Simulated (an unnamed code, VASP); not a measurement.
# Mn3Si in two plane-wave programs, part 2 of 2

Aim: how closely do two programs agree when they are given the same cell, functional and k mesh?

VASP 6.6.1 and the unnamed code.

So far. Step 2 (unnamed code: single point, PBE): The run ends at a pressure of -10.87 GPa, with forces up to 0.096 eV/Å.

## (3) VASP: single point, PBE

Level of this step: PBE, spin-polarised from an antiferromagnetic start; plane waves and PAW (Mn_pv, Si) (VASP).

The same cell, functional, mesh and smearing now go to VASP, with its own data sets and cutoff.

Lines of VASP's logs that name or quote its potential files are left out.

INCAR

```
SYSTEM = Mn3Si
PREC = Accurate
ENCUT = 350
EDIFF = 1E-06
NELM = 150
ISMEAR = -1
SIGMA = 0.1
LREAL = .FALSE.
ALGO = Normal
GGA = PE
NBANDS = 62
ISPIN = 2
MAGMOM = 3.5 -3.5 3.5 -3.5 -3.5 3.5 0 0
LASPH = .TRUE.
LMAXMIX = 4
LORBIT = 11
LWAVE = .FALSE.
LCHARG = .FALSE.
KPAR = 4
AMIX = 0.2
BMIX = 1E-04
AMIX_MAG = 0.8
BMIX_MAG = 1E-04
```

POSCAR

```
Mn3Si
1.0
    0.0000000000      2.8610000000      2.8610000000
    2.8610000000      0.0000000000      2.8610000000
    5.7220000000      5.7220000000      0.0000000000
Mn Si
6 2
Direct
    0.5000000000      0.5000000000      0.2500000000
    0.5000000000      0.5000000000      0.7500000000
    0.2500000000      0.2500000000      0.1250000000
    0.2500000000      0.2500000000      0.6250000000
    0.7500000000      0.7500000000      0.3750000000
    0.7500000000      0.7500000000      0.8750000000
    0.0000000000      0.0000000000      0.0000000000
    0.0000000000      0.0000000000      0.5000000000
```

KPOINTS

```
Automatic mesh
0
Gamma
10 10 5
0 0 0
```

Potentials, in the order of the species: Mn_pv and Si (PBE family, release 64).

The run is started by

```sh
$ mpirun -np 4 vasp_std
```

Numbers of over 12 decimals in the logs are rounded to 6 here.

The program printed:

```text
[banner, memory and clock lines left out]
running    4 mpi-ranks, on    1 nodes
 distrk:  each k-point on    1 cores,    4 groups
 distr:  one band on    1 cores,    1 groups

 POSCAR found type information on POSCAR MnSi
 POSCAR found :  2 types and       8 ions
 LDA part: xc-table for (Slater+PW92), standard interpolation
|                                                                             |
|           W    W    AA    RRRRR   N    N  II  N    N   GGGG   !!!           |
|           W    W   A  A   R    R  NN   N  II  NN   N  G    G  !!!           |
|           W    W  A    A  R    R  N N  N  II  N N  N  G       !!!           |
|           W WW W  AAAAAA  RRRRR   N  N N  II  N  N N  G  GGG   !            |
|           WW  WW  A    A  R   R   N   NN  II  N   NN  G    G                |
|           W    W  A    A  R    R  N    N  II  N    N   GGGG   !!!           |
|                                                                             |
|     Your reciprocal lattice and k-lattice belong to different lattice       |
|     classes:                                                                |
|                                                                             |
|        The reciprocal lattice is rhombohedral (trigonal),                   |
|        whereas your k-lattice is body-centered cubic.                       |
|                                                                             |
|     Results are often still useful ...                                      |
|                                                                             |

 POSCAR, INCAR and KPOINTS ok, starting setup
 FFT: planning ... GRIDC
 FFT: planning ... GRID_SOFT
 FFT: planning ... GRID
 WAVECAR not read
 entering main loop
       N       E                     dE             d eps       ncg     rms          rms(c)
DAV:   1     0.965846834771E+03    0.96585E+03   -0.36942E+04 14840   0.141E+03
DAV:   2     0.416966008003E+01   -0.96168E+03   -0.91034E+03 14390   0.464E+02
DAV:   3    -0.711940831968E+02   -0.75364E+02   -0.71479E+02 15114   0.147E+02
DAV:   4    -0.732136854223E+02   -0.20196E+01   -0.20025E+01 16176   0.242E+01
DAV:   5    -0.732496300204E+02   -0.35945E-01   -0.35934E-01 15498   0.345E+00    0.385E+01
DAV:   6    -0.674657238888E+02    0.57839E+01   -0.23010E+01 15844   0.340E+01    0.160E+01
DAV:   7    -0.699560506776E+02   -0.24903E+01   -0.10200E+01 17318   0.299E+01    0.236E+01
DAV:   8    -0.673475205673E+02    0.26085E+01   -0.61776E+00 16884   0.237E+01    0.847E+00
DAV:   9    -0.674367124903E+02   -0.89192E-01   -0.97397E-01 16694   0.104E+01    0.812E+00
DAV:  10    -0.672837756197E+02    0.15294E+00   -0.61977E-01 16174   0.855E+00    0.416E+00
DAV:  11    -0.673297340484E+02   -0.45958E-01   -0.42210E-01 16980   0.362E+00    0.209E+00
DAV:  12    -0.673553507811E+02   -0.25617E-01   -0.73763E-02 17400   0.154E+00    0.150E+00
DAV:  13    -0.673777233893E+02   -0.22373E-01   -0.89560E-02 18270   0.197E+00    0.103E+00
DAV:  14    -0.673919372012E+02   -0.14214E-01   -0.44363E-02 18982   0.123E+00    0.764E-01
[...]
DAV:  21    -0.674189508597E+02   -0.40328E-04   -0.34332E-04 16796   0.166E-01    0.788E-02
DAV:  22    -0.674189761631E+02   -0.25303E-04   -0.10431E-04 17036   0.791E-02    0.691E-02
DAV:  23    -0.674189951225E+02   -0.18959E-04   -0.89118E-04 21640   0.281E-01    0.368E-02
DAV:  24    -0.674190161474E+02   -0.21025E-04   -0.63397E-04 18482   0.235E-01    0.169E-02
DAV:  25    -0.674190267527E+02   -0.10605E-04   -0.75038E-05 17090   0.880E-02    0.828E-03
DAV:  26    -0.674190274192E+02   -0.66651E-06   -0.15845E-05 16726   0.266E-02    0.681E-03
DAV:  27    -0.674190289452E+02   -0.15260E-05   -0.16461E-05 15380   0.371E-02    0.325E-03
DAV:  28    -0.674190291809E+02   -0.23568E-06   -0.28431E-06 10234   0.113E-02
   1 F= -.67419029E+02 E0= -.67297527E+02  d E =-.243005E+00  mag=    -0.0000
```

OUTCAR, selected parts (step 3):

```text
ion  position               nearest neighbor table
   1  0.500  0.500  0.250-   3 2.48   3 2.48   4 2.48   6 2.48   5 2.48   5 2.48   5 2.48   3 2.48
                             7 2.86   8 2.86   7 2.86   7 2.86   8 2.86   8 2.86
   2  0.500  0.500  0.750-   4 2.48   4 2.48   3 2.48   5 2.48   6 2.48   6 2.48   4 2.48   6 2.48
                             7 2.86   8 2.86   8 2.86   7 2.86   8 2.86   7 2.86
   3  0.250  0.250  0.125-   7 2.48   7 2.48   2 2.48   8 2.48   1 2.48   1 2.48   7 2.48   1 2.48
                             5 2.86   6 2.86   6 2.86   5 2.86   6 2.86   5 2.86
   4  0.250  0.250  0.625-   8 2.48   8 2.48   1 2.48   7 2.48   2 2.48   2 2.48   2 2.48   8 2.48
                             5 2.86   6 2.86   5 2.86   5 2.86   6 2.86   6 2.86
   5  0.750  0.750  0.375-   1 2.48   1 2.48   2 2.48   7 2.48   8 2.48   8 2.48   1 2.48   8 2.48
                             4 2.86   3 2.86   3 2.86   4 2.86   3 2.86   4 2.86
   6  0.750  0.750  0.875-   2 2.48   2 2.48   1 2.48   8 2.48   7 2.48   7 2.48   7 2.48   2 2.48
                             4 2.86   4 2.86   3 2.86   4 2.86   3 2.86   3 2.86
   7  0.000  0.000  0.000-   6 2.48   6 2.48   4 2.48   5 2.48   3 2.48   3 2.48   3 2.48   6 2.48
                             2 2.86   2 2.86   1 2.86   2 2.86   1 2.86   1 2.86
   8  0.000  0.000  0.500-   5 2.48   5 2.48   3 2.48   6 2.48   4 2.48   4 2.48   5 2.48   4 2.48
                             2 2.86   1 2.86   1 2.86   2 2.86   1 2.86   2 2.86

  LATTYP: Found a trigonal (rhomboedric) cell.
 ALAT       =     7.0079901541
 COS(alpha) =     0.8333333333

 Subroutine GETGRP returns: Found 12 space group operations
 (whereof 12 operations were pure point group operations)

The static configuration has the point symmetry D_3d.

 Found     58 irreducible k-points:

   k-points           NKPTS =     58   k-points in BZ     NKDIM =     58   number of bands    NBANDS=     62

   dimension x,y,z NGX =    28 NGY =   28 NGZ =   50
   dimension x,y,z NGXF=    56 NGYF=   56 NGZF=  100

   ENCUT  =  350.0 eV  25.72 Ry    5.07 a.u.   6.17  6.17 12.34*2*pi/ulx,y,z

   NELECT =      86.0000    total number of electrons

 k-points in reciprocal lattice and weights: Automatic mesh
   0.00000000  0.00000000  0.00000000       0.002
   0.10000000  0.00000000  0.00000000       0.012
   0.20000000  0.00000000  0.00000000       0.012
   0.30000000  0.00000000  0.00000000       0.012
   0.40000000  0.00000000  0.00000000       0.012
   0.50000000  0.00000000  0.00000000       0.006
   0.10000000  0.10000000  0.00000000       0.012
   0.20000000  0.10000000  0.00000000       0.024
   0.30000000  0.10000000  0.00000000       0.024
[...]
-0.10000000  0.00000000  0.40000000       0.012
   0.50000000  0.40000000  0.40000000       0.024

 average (electrostatic) potential at core
       1 -64.4226       2 -64.4226       3 -64.3106       4 -64.3106       5 -64.3108
       6 -64.3108       7 -78.9422       8 -78.9422

 E-fermi :  10.1892

 spin component 1
 k-point     1 :       0.0000    0.0000    0.0000
  band No.  band energies     occupation
    ...
     37       9.4518      0.99937
     38       9.4518      0.99937
     39       9.4612      0.99931
     40      10.0455      0.80805
     41      10.0455      0.80799
     42      10.5481      0.02689
     43      10.6532      0.00957
     44      10.6532      0.00957
     45      11.0176      0.00025
     46      11.0176      0.00025
    ...

 k-point     2 :       0.1000    0.0000    0.0000
  band No.  band energies     occupation
    ...
     37       9.3686      0.99973
     38       9.3993      0.99963
     39       9.5878      0.99756
     40       9.9996      0.86944
     41      10.0005      0.86846
     42      10.4234      0.08773
     43      10.4932      0.04567
     44      10.5287      0.03246
     45      10.9895      0.00033
     46      11.0397      0.00020
    ...

 k-point     3 :       0.2000    0.0000    0.0000
  band No.  band energies     occupation
    ...
     38       9.3406      0.99979
     39       9.7795      0.98366
     40       9.8628      0.96321
     41       9.9312      0.92962
     42      10.1145      0.67862
     43      10.2345      0.38888
     44      10.2850      0.27741
     45      10.9649      0.00043
     46      10.9792      0.00037
     47      11.2840      0.00002
    ...

 k-point     4 :       0.3000    0.0000    0.0000
  band No.  band energies     occupation
    ...
     39       9.6389      0.99594
     40       9.6917      0.99314
     41       9.8920      0.95133
     42       9.9103      0.94213
     43       9.9213      0.93581
     44      10.2845      0.27848
     45      10.8561      0.00127
     46      10.9150      0.00070
     47      11.2094      0.00004
     48      11.4629      0.00000
    ...

 k-point     5 :       0.4000    0.0000    0.0000
  band No.  band energies     occupation
    ...
     39       9.4361      0.99946
     40       9.5061      0.99892
     41       9.7351      0.98945
     42       9.8157      0.97668
     43       9.8235      0.97485
     44      10.4586      0.06333
     45      10.7259      0.00465
     46      10.8187      0.00184
     47      11.0238      0.00024
     48      11.3768      0.00001
    ...

 k-point     6 :       0.5000    0.0000    0.0000
  band No.  band energies     occupation
    ...
     39       9.3571      0.99976
     40       9.4244      0.99952
     41       9.6579      0.99510
     42       9.8554      0.96573
     43       9.8878      0.95320
     44      10.6258      0.01255
     45      10.6318      0.01182
     46      10.7500      0.00366
     47      10.8761      0.00104
     48      11.2421      0.00003
    ...

  Total       -6.6330512     -6.6330512     -6.6330512     -0.0341128      0.0341128      0.0341128
  in kB     -113.4515324   -113.4515324   -113.4515324     -0.5834650      0.5834650      0.5834650
  external PRESSURE =    -113.4515324 kB  Pullay stress =       0.0000000 kB

  energy-cutoff  :      350.00
  volume of cell :       93.67
      direct lattice vectors                 reciprocal lattice vectors
     0.000000000  2.861000000  2.861000000    -0.174764069  0.174764069  0.174764069
     2.861000000  0.000000000  2.861000000     0.174764069 -0.174764069  0.174764069
     5.722000000  5.722000000  0.000000000     0.087382034  0.087382034 -0.087382034

 POSITION                                       TOTAL-FORCE (eV/Angst)
 -----------------------------------------------------------------------------------
      2.86100      2.86100      2.86100         0.000016      0.000016     -0.000016
      5.72200      5.72200      2.86100         0.000016      0.000016     -0.000016
      1.43050      1.43050      1.43050         0.057920      0.057920     -0.057920
      4.29150      4.29150      1.43050         0.057920      0.057920     -0.057920
      4.29150      4.29150      4.29150        -0.058023     -0.058023      0.058023
      7.15250      7.15250      4.29150        -0.058023     -0.058023      0.058023
      0.00000      0.00000      0.00000         0.000087      0.000087     -0.000087
      2.86100      2.86100      0.00000         0.000087      0.000087     -0.000087
 -----------------------------------------------------------------------------------
    total drift:                                0.000008      0.000008     -0.000008

  FREE ENERGIE OF THE ION-ELECTRON SYSTEM (eV)
  ---------------------------------------------------
  free  energy   TOTEN  =       -67.4190291809 eV

  energy  without entropy=      -67.1760243636  energy(sigma->0) =      -67.29752677

 total charge
# of ion       s       p       d       tot
------------------------------------------
    1        0.371   6.344   5.087  11.801
    2        0.371   6.344   5.087  11.801
    3        0.334   6.347   5.214  11.894
    4        0.334   6.347   5.214  11.894
    5        0.334   6.347   5.214  11.894
    6        0.334   6.347   5.214  11.894
    7        0.719   0.890   0.000   1.609
    8        0.719   0.890   0.000   1.609
--------------------------------------------------
tot          3.515  39.854  31.030  74.398

 magnetization (x)
# of ion       s       p       d       tot
------------------------------------------
    1        0.020   0.025   2.305   2.350
    2       -0.020  -0.025  -2.305  -2.350
    3       -0.006  -0.009  -0.548  -0.563
    4        0.006   0.009   0.548   0.563
    5       -0.006  -0.009  -0.550  -0.565
    6        0.006   0.009   0.550   0.565
    7       -0.000  -0.000   0.000  -0.000
    8        0.000   0.000   0.000   0.000
--------------------------------------------------
tot          0.000   0.000   0.000   0.000

[... 1 further part left out ...]
```

The magnetic state follows from one typed start and may not be the lowest.

## (4) Side by side

Known differences besides the PAW data sets themselves: the data sets hold 98 valence electrons in the unnamed code (default PAW (the set named soft_2) files) and 86 in VASP; the cutoff is 420 eV in the unnamed code and 350 eV in VASP; site moments are counted in spheres of each program's own size. Total energies have different zeros and are not compared.

The two programs side by side:

```tsv
quantity	unnamed code	VASP	difference
pressure (GPa)	-10.87	-11.35	+0.47
moment on Mn1 (μB)	2.28	2.35	-0.07
moment on Mn2 (μB)	-2.28	-2.35	+0.07
moment on Mn6 (μB)	0.53	0.56	-0.04
moment on Mn5 (μB)	-0.53	-0.56	+0.04
moment on Mn4 (μB)	0.53	0.56	-0.04
moment on Mn3 (μB)	-0.53	-0.56	+0.04
```

Forces (eV/Å; atoms numbered as in POSCAR):

```tsv
atom	unnamed code x, y, z	VASP x, y, z
Mn1	0.000, 0.000, 0.000	0.000, 0.000, 0.000
Mn2	0.000, 0.000, 0.000	0.000, 0.000, 0.000
Mn3	0.055, 0.055, -0.055	0.058, 0.058, -0.058
Mn4	0.055, 0.055, -0.055	0.058, 0.058, -0.058
Mn5	-0.055, -0.055, 0.055	-0.058, -0.058, 0.058
Mn6	-0.055, -0.055, 0.055	-0.058, -0.058, 0.058
Si7	0.000, 0.000, 0.000	0.000, 0.000, 0.000
Si8	0.000, 0.000, 0.000	0.000, 0.000, 0.000
```

The forces differ by 1.9 meV/Å r.m.s., which is 4.7 % of the r.m.s. force of 0.04 eV/Å (both taken over all components).

## (5) Results

```yaml
r_m_s_force_difference_single_point_pbe: 1.9 meV/Å
```

In words: The r.m.s. force difference is 1.9 meV/Å (single point, PBE), within the 12 meV/Å picked in this series as the mark of a large difference. Differences of this kind measure data sets and numerical settings, not the functional's error against experiment.

[Lines on the potential files, build, host, timing and source positions are cut from VASP's logs without a mark.]

[Logs are printed without paths, hosts, clocks, repeated set-up lines and the standing remarks that a program may print on its own settings, such as how far it seeks lower states.]

[Hosts, paths, dates, database ids (printed as entryN), source tags and the programs' standing remarks are cut or masked in the printed files.]
